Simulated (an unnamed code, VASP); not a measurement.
## Te (Tellurium) in two plane-wave programs

Wanted: the spread between two codes on one cell, functional and k mesh. The cell is taken from a series of runs on this material, whose earlier steps may have relaxed, scaled, displaced or heated it; both programs get it as it stands.

Program: the unnamed code. Level of theory: plane waves, with VASP 6.6.1 beside it; PBE with D3(BJ). Results are calculated unless marked as measured.

## Step 1: Set-up

The structure is trigonal, space group P3_121 (No. 152). Conventional cell: a = 4.320 Å, b = 4.320 Å, c = 5.966 Å, α = 90.00°, β = 90.00°, γ = 120.00°. Nearest to Te lie 2 Te at 2.91 Å.

## Step 2: VASP: relaxation of cell and atoms, PBE with D3(BJ), pair 1

The relaxed volume is the usual yardstick between codes: in a stiff, nearly cubic crystal its relative difference is about their pressure difference at one cell divided by the bulk modulus.

Lines of VASP's logs that name or quote its potential files are left out.

Input file INCAR:

```
SYSTEM = Te
PREC = Accurate
ENCUT = 500
EDIFF = 1E-07
NELM = 120
ISMEAR = 0
SIGMA = 0.1
LREAL = .FALSE.
ALGO = Normal
GGA = PE
IVDW = 12
NBANDS = 15
LORBIT = 11
LWAVE = .FALSE.
LCHARG = .FALSE.
ISIF = 3
IBRION = 2
NSW = 80
EDIFFG = -0.005
LASPH = .TRUE.
GGA_COMPAT = .FALSE.
NELMIN = 4
KPAR = 2
```

Input file POSCAR:

```
Te
1.0
    4.3195880000      0.0000000000      0.0000000000
   -2.1597940000      3.7408730000      0.0000000000
    0.0000000000      0.0000000000      5.9664050000
Te
3
Direct
    0.2844575086      0.0000000334      0.3333334171
    0.0000001217      0.2844574203      0.6666667505
    0.7155427348      0.7155426465      0.0000000838
```

Input file KPOINTS:

```
Automatic mesh
0
Gamma
15 15 8
0 0 0
```

Potentials, in the order of the species: Te (PBE family, release 64).

Run with:

```console
mpirun -np 2 vasp_std
```

Numbers of over 12 decimals in the logs are rounded to 6 here.

The log of the run:

```text
[banner, memory and clock lines left out]
running    2 mpi-ranks, on    1 nodes
 distrk:  each k-point on    1 cores,    2 groups
 distr:  one band on    1 cores,    1 groups

 POSCAR found type information on POSCAR Te
 POSCAR found :  1 types and       3 ions
 LDA part: xc-table for (Slater+PW92), standard interpolation
 POSCAR, INCAR and KPOINTS ok, starting setup
 FFT: planning ... GRIDC
 FFT: planning ... GRID_SOFT
 FFT: planning ... GRID
 WAVECAR not read
 entering main loop
       N       E                     dE             d eps       ncg     rms          rms(c)
DAV:   1     0.728977254717E+02    0.72898E+02   -0.64464E+03  5760   0.936E+02
DAV:   2    -0.470965527502E+01   -0.77607E+02   -0.73825E+02  7792   0.140E+02
DAV:   3    -0.930419564628E+01   -0.45945E+01   -0.45702E+01  6803   0.386E+01
DAV:   4    -0.938328050126E+01   -0.79085E-01   -0.79072E-01  8516   0.594E+00
DAV:   5    -0.938437095085E+01   -0.10904E-02   -0.10904E-02  7476   0.606E-01    0.131E+01
DAV:   6    -0.937754633713E+01    0.68246E-02   -0.12243E-02  7314   0.701E-01    0.817E+00
DAV:   7    -0.937831271050E+01   -0.76637E-03   -0.25436E-02  6985   0.103E+00    0.241E-01
DAV:   8    -0.937801844006E+01    0.29427E-03   -0.43311E-03  6705   0.379E-01    0.128E-01
DAV:   9    -0.937804144824E+01   -0.23008E-04   -0.12103E-04  8212   0.752E-02    0.937E-02
DAV:  10    -0.937806830419E+01   -0.26856E-04   -0.33850E-05  6874   0.377E-02    0.240E-02
DAV:  11    -0.937806636724E+01    0.19370E-05   -0.77279E-06  7643   0.173E-02    0.810E-03
DAV:  12    -0.937806660882E+01   -0.24158E-06   -0.77580E-07  7426   0.522E-03    0.336E-03
DAV:  13    -0.937806678529E+01   -0.17647E-06   -0.33475E-07  6704   0.353E-03    0.216E-03
DAV:  14    -0.937806681978E+01   -0.34487E-07   -0.35127E-08  5197   0.116E-03
   1 F= -.10746300E+02 E0= -.10746205E+02  d E =-.107463E+02
[...]
2 F= -.10746361E+02 E0= -.10746265E+02  d E =-.603894E-04
[...]
3 F= -.10746451E+02 E0= -.10746355E+02  d E =-.150715E-03
[...]
4 F= -.10746482E+02 E0= -.10746386E+02  d E =-.315089E-04
[...]
5 F= -.10746482E+02 E0= -.10746386E+02  d E =-.310553E-04
[...]
6 F= -.10746483E+02 E0= -.10746387E+02  d E =-.319281E-04
[...]
7 F= -.10746489E+02 E0= -.10746393E+02  d E =-.647518E-05
 trial-energy change:   -0.000006  1 .order   -0.000007   -0.000008   -0.000006
 step:   3.0716(harm=  3.0716)  dis= 0.00173  next Energy=   -10.746498 (dE=-0.149E-04)
 bond charge predicted
       N       E                     dE             d eps       ncg     rms          rms(c)
DAV:   1    -0.937329644804E+01    0.94425E-03   -0.26497E-03  5760   0.266E-01    0.266E-02
DAV:   2    -0.937329410356E+01    0.23445E-05   -0.11001E-04  7622   0.622E-02    0.162E-02
DAV:   3    -0.937328900468E+01    0.50989E-05   -0.59660E-06  6684   0.129E-02    0.730E-03
DAV:   4    -0.937328750241E+01    0.15023E-05   -0.37086E-06  6887   0.854E-03    0.122E-02
DAV:   5    -0.937328739009E+01    0.11232E-06   -0.10079E-07  5013   0.215E-03    0.676E-03
DAV:   6    -0.937328721061E+01    0.17947E-06   -0.57319E-08  3412   0.146E-03    0.177E-03
DAV:   7    -0.937328725278E+01   -0.42169E-07   -0.11810E-08  3125   0.757E-04
   8 F= -.10746497E+02 E0= -.10746401E+02  d E =-.138345E-04
 curvature:  -3.43 expect dE=-0.415E-05 dE for cont linesearch -0.274E-07
 trial: gam=-0.09494 g(F)=  0.225E-07 g(S)=  0.119E-05 ort =-0.416E-06 (trialstep = 0.124E+01)
 search vector abs. value=  0.148E-05
 reached required accuracy - stopping structural energy minimisation
```

OUTCAR, selected parts (step 2):

```text
ion  position               nearest neighbor table
   1  0.284  0.000  0.333-   3 2.91   2 2.91   3 3.35   2 3.35   3 3.35   2 3.35
   2  0.000  0.284  0.667-   1 2.91   3 2.91   1 3.35   3 3.35   3 3.35   1 3.35
   3  0.716  0.716  0.000-   1 2.91   2 2.91   1 3.35   2 3.35   2 3.35   1 3.35

  LATTYP: Found a hexagonal cell.
 ALAT       =     4.3195880000
 C/A-ratio  =     1.3812439983

 Subroutine GETGRP returns: Found  6 space group operations
 (whereof  2 operations were pure point group operations)

The static configuration has the point symmetry C_2 .
 The point group associated with its full space group is D_3 .

 Found    192 irreducible k-points:

   k-points           NKPTS =    192   k-points in BZ     NKDIM =    192   number of bands    NBANDS=     15

   dimension x,y,z NGX =    32 NGY =   32 NGZ =   48
   dimension x,y,z NGXF=    64 NGYF=   64 NGZF=   96

   ENCUT  =  500.0 eV  36.75 Ry    6.06 a.u.   7.88  7.88 10.88*2*pi/ulx,y,z

   NELECT =      18.0000    total number of electrons

 k-points in reciprocal lattice and weights: Automatic mesh
   0.00000000  0.00000000  0.00000000       0.001
   0.06666667 -0.00000000  0.00000000       0.003
   0.13333333 -0.00000000  0.00000000       0.003
   0.20000000  0.00000000  0.00000000       0.003
   0.26666667 -0.00000000  0.00000000       0.003
   0.33333333 -0.00000000  0.00000000       0.003
   0.40000000 -0.00000000  0.00000000       0.003
   0.46666667  0.00000000  0.00000000       0.003
   0.06666667  0.06666667  0.00000000       0.003
[...]
0.33333333  0.26666667  0.50000000       0.007
   0.33333333  0.33333333  0.50000000       0.001

 Edisp (eV)   -1.37225

 average (electrostatic) potential at core
       1 -88.3922       2 -88.3922       3 -88.3922

 E-fermi :   6.7482

 k-point     1 :       0.0000    0.0000    0.0000
  band No.  band energies     occupation
    ...
      5       4.1425      2.00000
      6       4.1425      2.00000
      7       4.9387      2.00000
      8       4.9387      2.00000
      9       5.5532      2.00000
     10       7.7077      0.00000
     11       7.7077      0.00000
     12       8.4147      0.00000
     13      11.5751      0.00000
     14      11.5751      0.00000
    ...

 k-point     2 :       0.0667   -0.0000    0.0000
  band No.  band energies     occupation
    ...
      5       3.8442      2.00000
      6       3.9789      2.00000
      7       5.1461      2.00000
      8       5.3180      2.00000
      9       5.7830      2.00000
     10       7.5147      0.00000
     11       7.6621      0.00000
     12       8.3034      0.00000
     13      11.4684      0.00000
     14      11.5545      0.00000
    ...

 k-point     3 :       0.1333   -0.0000    0.0000
  band No.  band energies     occupation
    ...
      5       3.4009      2.00000
      6       3.6980      2.00000
      7       5.4724      2.00000
      8       5.6446      2.00000
      9       6.1987      2.00000
     10       7.2294      0.00000
     11       7.5493      0.00000
     12       8.1179      0.00000
     13      11.0514      0.00000
     14      11.5880      0.00000
    ...

 Edisp (eV)   -1.37321

  Total       0.00117     0.00117    -0.00843     0.00000    -0.00000     0.00000
  in kB       0.01951     0.01951    -0.14049     0.00000    -0.00000     0.00000
  external pressure =       -0.03 kB  Pullay stress =        0.00 kB

  energy-cutoff  :      500.00
  volume of cell :       96.08
      direct lattice vectors                 reciprocal lattice vectors
     4.309216185  0.000000000 -0.000000000     0.232060764  0.133980342 -0.000000000
    -2.154608093  3.731890744  0.000000000    -0.000000000  0.267960685  0.000000000
     0.000000000 -0.000000000  5.974609131     0.000000000  0.000000000  0.167374966

 POSITION                                       TOTAL-FORCE (eV/Angst)
 -----------------------------------------------------------------------------------
      1.23155      0.00000      1.99154        -0.000394     -0.000000     -0.000000
     -0.61577      1.06655      3.98307         0.000197     -0.000341      0.000000
      1.53884      2.66534      0.00000         0.000197      0.000341      0.000000
 -----------------------------------------------------------------------------------
    total drift:                               -0.000028      0.000008     -0.000172

  FREE ENERGIE OF THE ION-ELECTRON SYSTEM (eV)
  ---------------------------------------------------
  free  energy   TOTEN  =       -10.7464966566 eV

  energy  without entropy=      -10.7463045858  energy(sigma->0) =      -10.74640062

 reached required accuracy - stopping structural energy minimisation

 total charge
# of ion       s       p       d       tot
------------------------------------------
    1        1.438   1.804   0.047   3.289
    2        1.438   1.804   0.047   3.289
    3        1.438   1.804   0.047   3.289
--------------------------------------------------
tot          4.315   5.413   0.140   9.868

[... 3 further parts left out ...]
```

CONTCAR:

```
Te
   1.00000000000000
     4.3092161851383022    0.0000000000000000   -0.0000000000000000
    -2.1546080925691511    3.7318907444276803    0.0000000000000000
     0.0000000000000000   -0.0000000000000000    5.9746091310313734
  Te
     3
Direct
     0.2857938424754233    0.0000000333999992    0.3333334171000004
     0.0000001217000107    0.2857937541754511    0.6666667504999992
     0.7142064009245659    0.7142063126245474    0.0000000838000034
```

The run keeps the 6 symmetry operations of its start, so it cannot find a distortion of lower symmetry.

## Step 3: unnamed code: relaxation of cell and atoms, PBE with D3(BJ), pair 1

The unnamed code runs on its default PAW (the set named soft_2) files.

The same cell, functional, mesh and smearing now go to the unnamed code, which takes its cutoff from its data sets.

Input file input.yaml:

```yaml
crystal:
  lattice:
    - [4.3195883034, 0.0, 0.0]
    - [-2.1597941517, 3.7408732046, 0.0]
    - [0.0, 0.0, 5.9664054652]
  atoms:
    - { symbol: Te, position: [0.2844574075, 0.0, 0.3333333333] }
    - { symbol: Te, position: [0.0, 0.2844574075, 0.6666666667] }
    - { symbol: Te, position: [0.7155425925, 0.7155425925, 0.0] }
kpoints:
  mp_grid: { grid: [15, 15, 8] }
hamiltonian:
  xc: pbe
  dispersion: d3bj
scf:
  occupations: { method: gaussian, width: 0.1 }
output:
  forces: true
  stress: true
  eigenvalues: true
  write_density: true
  write_potential: true
  elf: true
  volumetric_format: npy
relax:
  adjacent_minimum: "off"
  f_tol: 0.005
  max_steps: 80
  cell: { stress_tol: 0.05 }
```

Run with:

```console
dft run input.yaml --threads 8 --pin off --max-ram 15360MiB --backend cpu --events-out ev --progress --plain --runs-dir out
```

The log of the run:

```text
Engine: dft, x86_64-unknown-linux-gnu
Pseudopotentials: kind: paw
Pseudopotential: Te, paw, valence charge 16, recommended cutoff 420 eV (normal), Te.paw
Functional definition: PBE
  parameter kappa = 0.804
  parameter beta = 0.066725
  exchange = pbe_x(kappa = kappa, mu = beta*pi^2/3)
  correlation = pbe_c(beta = beta)
Crystal: 3 atoms, lattice volume = 96.411 Å³
Basis set: ecut = 420 eV, 1897 PW (Γ), exchange–correlation on 60×60×80 points (8 copies of the dense FFT grid, shifted against one another)
Bands: 29, of which v1, the nominal top of the filled ones, is band 24 counted from 1 (23 counted from 0)
Symmetry: 6 space group operations
Space group: P3121 (ITA 152), of the structure as read, at distance tolerance 4.6e-5 Å
k-points: 192 of 1800 (time reversal used)
Non-local potential: Te, projectors of the file, l = 0: 2, l = 1: 2, l = 2: 2, l = 3: 2
PAW form: soft (Blöchl's): semilocal exchange-correlation on the pseudo side does not see the compensation charge
PAW one-centre angular grid: Te, 590 points (default); XC on 64 Gauss nodes
Initial density: superposition of atomic densities (neutral atoms: chi_scale 0, normalization atom), corrected by the library's trained network
Initial wavefunctions: pseudopotential atomic-orbital guess
Functional: x = pbe(κ = 0.804, μ = 0.219515), c = pbe(β = 0.066725)
SCF iter   1: F=—  HF=-20941.189071 eV  |F-HF|=—  |Δ(HF+E_count)|=         —  Δρ=1.60e-3  dr2=1.76e-3  ethr=1.77e-3  ⟨swp⟩=7.1  Hψ=25103  notcnv=0
preconditioner: auto → Resta (q_TF=auto, 2.429 Å⁻¹)  ε∞=4.4  [insulator: Δε(μ)=0.214 eV  Ē_g=8.712 eV  σ=0.100 eV  W_gap=0.53  n_scr=22 (ndim 8)  ℏωp=16.0 eV  f_vac=0.016  D(μ)=0.04/eV (n_scr^D=0)  ε∞_Penn≈4.4]
SCF iter   2: F=—  HF=-20941.186746 eV  |F-HF|=—  |Δ(HF+E_count)|=   2.32e-3  Δρ=8.66e-4  dr2=4.17e-4  ethr=3.67e-6  ⟨swp⟩=2.6  Hψ=12046  notcnv=0
SCF iter   3: F=—  HF=-20941.187012 eV  |F-HF|=—  |Δ(HF+E_count)|=   2.66e-4  Δρ=3.43e-4  dr2=7.57e-5  ethr=8.69e-7  ⟨swp⟩=3.0  Hψ=10359  notcnv=0
SCF iter   4: F=—  HF=-20941.187076 eV  |F-HF|=—  |Δ(HF+E_count)|=   6.47e-5  Δρ=6.97e-5  dr2=3.68e-6  ethr=1.58e-7  ⟨swp⟩=2.0  Hψ=7146  notcnv=0
SCF iter   5: F=—  HF=-20941.187078 eV  |F-HF|=—  |Δ(HF+E_count)|=   1.17e-6  Δρ=1.39e-5  dr2=1.27e-7  ethr=7.66e-9  ⟨swp⟩=2.0  Hψ=10027  notcnv=0
SCF iter   6: F=-20941.187078 eV  HF=-20941.187078 eV  |F-HF|=5.28e-9  |Δ(HF+E_count)|=   1.26e-7  Δρ=2.57e-6  dr2=5.21e-9  ethr=2.08e-10  ⟨swp⟩=12.9  Hψ=40114  notcnv=0
SCF 1 converged in 6 iterations: F = -20941.187078 eV  dr2 = 5.21e-9
  greatest PAW one-centre occupation: 0.998 electrons in one spin orbital (limit 2), on the Te atom at site 0 (counted from 0), in its partial waves of l = 2
relax step   1: F+E_penalty+E_count = -20941.18707764 eV  Δ(F+E_penalty+E_count) = +0.000e0 eV  max|allowed force component| = 6.912e-3 eV/Å  Δτ_max = 0.0000 Å  P = -0.017 GPa  Ω = 96.411 Å³  (6 SCF iters, dr2 threshold 1.00e-7 eV, accepted)
[...]
relax step   2: F+E_penalty+E_count = -20941.18713631 eV  Δ(F+E_penalty+E_count) = -5.867e-5 eV  max|allowed force component| = 3.617e-3 eV/Å  Δτ_max = 0.0014 Å  P = -0.006 GPa  Ω = 96.319 Å³  energy of the carried Pulay correction = +1.565e-5 eV  (4 SCF iters, dr2 threshold 2.99e-9 eV, accepted)
[...]
relax step   3: F+E_penalty+E_count = -20941.18711949 eV  Δ(F+E_penalty+E_count) = +1.682e-5 eV  max|allowed force component| = 3.623e-3 eV/Å  Δτ_max = 0.0000 Å  P = -0.006 GPa  Ω = 96.319 Å³  stress off target by 1.41e-2 GPa  SCF on the basis re-selected at this cell (its energy is not comparable with the rows above)  (5 SCF iters)
basis re-selected at this cell: Δ(F+E_penalty+E_count) = +1.682e-5 eV, ΔP = +0.000 GPa vs the last step (what re-selecting the basis moved, of the pressure what is left beyond the Pulay correction that the steps carried, after the strain that the cell walked since its last selection, with what the two solves' SCF thresholds leave and, on support functions, any second-order correction that the steps lacked; it is no m [...]
SCF converged after 5 iterations
Free energy (F): -20941.187119 eV
Harris-Foulkes:  -20941.187119 eV  (|F-HF|=0.00e0)
Internal energy: -20941.186935 eV  (E = F + TS)
E sigma→0 (E₀):  -20941.187027 eV
Entropy (-TS):   -0.000185 eV (-0.062 meV/atom)
Fermi energy:    9.700913 eV
--- Per-component energies (eV) ---
  E_band       = -762.018575
  E_kinetic    = 541.082947
  E_local      = -3625.643956  (includes V_loc(G=0)·N_el)
  E_nonlocal   = -931.370099
  E_hartree    = 2351.999502
  E_xc         = -372.869946
  E_vxc        = -312.273402  (∫ρ·V_xc dr)
  E_paw        = -13985.734469  (= ΣΔE_a)
  E_vpaw       = -1137.812521  (= ΣTr[D̂ρ^β])
  E_aug_tail   = -0.000632  (compensation charges beyond the density's cutoff)
  E_ewald      = -4917.280280
  E_disp       = -1.370002  (pairwise vdW)
  E_smearing   = -0.000185  (= −TS)
  E_closure    = 0.000000  (closes the sum)
  Σ components = -20941.187119   (vs F -20941.187119, Δ=0.00e0)
--- Forces (eV/Å), atoms counted from 1 ---
  atom   1  Te     0.00362327     0.00000000     0.00000000
  atom   2  Te    -0.00181164     0.00313785     0.00000000
  atom   3  Te    -0.00181164    -0.00313785    -0.00000000
  max |Σ_I F_I| component: 1.27e-17 eV/Å
--- Stress (GPa, compression-positive) ---
       -0.014098      -0.000000      -0.000000
       -0.000000      -0.014098      -0.000000
       -0.000000      -0.000000       0.010870
  P = ⅓ Tr σ = -0.0058 GPa (-0.058 kbar)
--- Band table (eV; the first three rows and the last of 192) ---
  k-point 0: bands = [... 20 lower, 7.0692, 7.8900, 7.8900, 8.5120, 10.6568, 10.6568, 11.3498, 14.5634, ... 1 higher]
  k-point 1: bands = [... 20 lower, 7.1994, 7.9465, 8.0683, 8.5388, 10.5216, 10.5467, 11.1838, 14.1256, ... 1 higher]
  k-point 2: bands = [... 20 lower, 7.1665, 8.1200, 8.3913, 8.6175, 10.2310, 10.2831, 10.7866, 13.7325, ... 1 higher]
  k-point 191: bands = [... 20 lower, 4.2632, 8.7800, 9.6563, 9.6563, 9.6885, 10.5803, 10.5803, 15.7575, ... 1 higher]
--- Relaxed structure (2 steps of the walk, 2 accepted, 1 SCFs on fresh bases) ---
  F+E_penalty+E_count = -20941.18711949 eV   max|allowed force component| = 3.623e-3 eV/Å   (the final SCF, on the basis selected at the relaxed cell)
  cell:  # Å, volume = 96.3186 Å³
    - [4.316724, 0.0, 0]
    - [-2.158362, 3.738393, 0]
    - [-1.3205409808846817e-19, 0, 5.968577]
  atoms:
    - { symbol: Te, position: [0.284779, 0, 0.333333] }
    - { symbol: Te, position: [-2.7735181432289264e-17, 0.284779, 0.666667] }
    - { symbol: Te, position: [0.715221, 0.715221, 0] }
```

Elapsed: 15 s, on 8 threads of AMD EPYC 7B13 (Zen 3), shared host; peak memory 0.83 GiB.

The column dr2 measures how far the density is from self-consistency, as an energy; F and HF (Harris–Foulkes) agree once it is small.

## Step 4: Comparison

Known differences besides the potentials themselves: the data sets hold 48 valence electrons in the unnamed code (on its default PAW (the set named soft_2) files) and 18 in VASP; the cutoff is 420 eV in the unnamed code and 500 eV in VASP; the unnamed code adds a Pulay correction to the stress that steers its cell, VASP none. Total energies have different zeros and are not compared.

Both answers:

| quantity | unnamed code | VASP | difference |
| --- | --- | --- | --- |
| volume (Å³) | 96.32 | 96.08 | +0.25 % |
| edge a after relaxation, in the typed setting (Å) | 4.317 | 4.309 | +0.17 % |
| edge c after relaxation, in the typed setting (Å) | 5.969 | 5.975 | -0.10 % |

(Continued in part 2 of 2.)

[Lines on the potential files, build, host, timing and source positions are cut from VASP's logs without a mark.]

[Logs are printed without paths, hosts, clocks, repeated set-up lines and the standing remarks that a program may print on its own settings, such as how far it seeks lower states.]

[Hosts, paths, dates, database ids (printed as entryN), source tags and the programs' standing remarks are cut or masked in the printed files.]

[VASP runs that did not converge can be left out without a line of their own.]
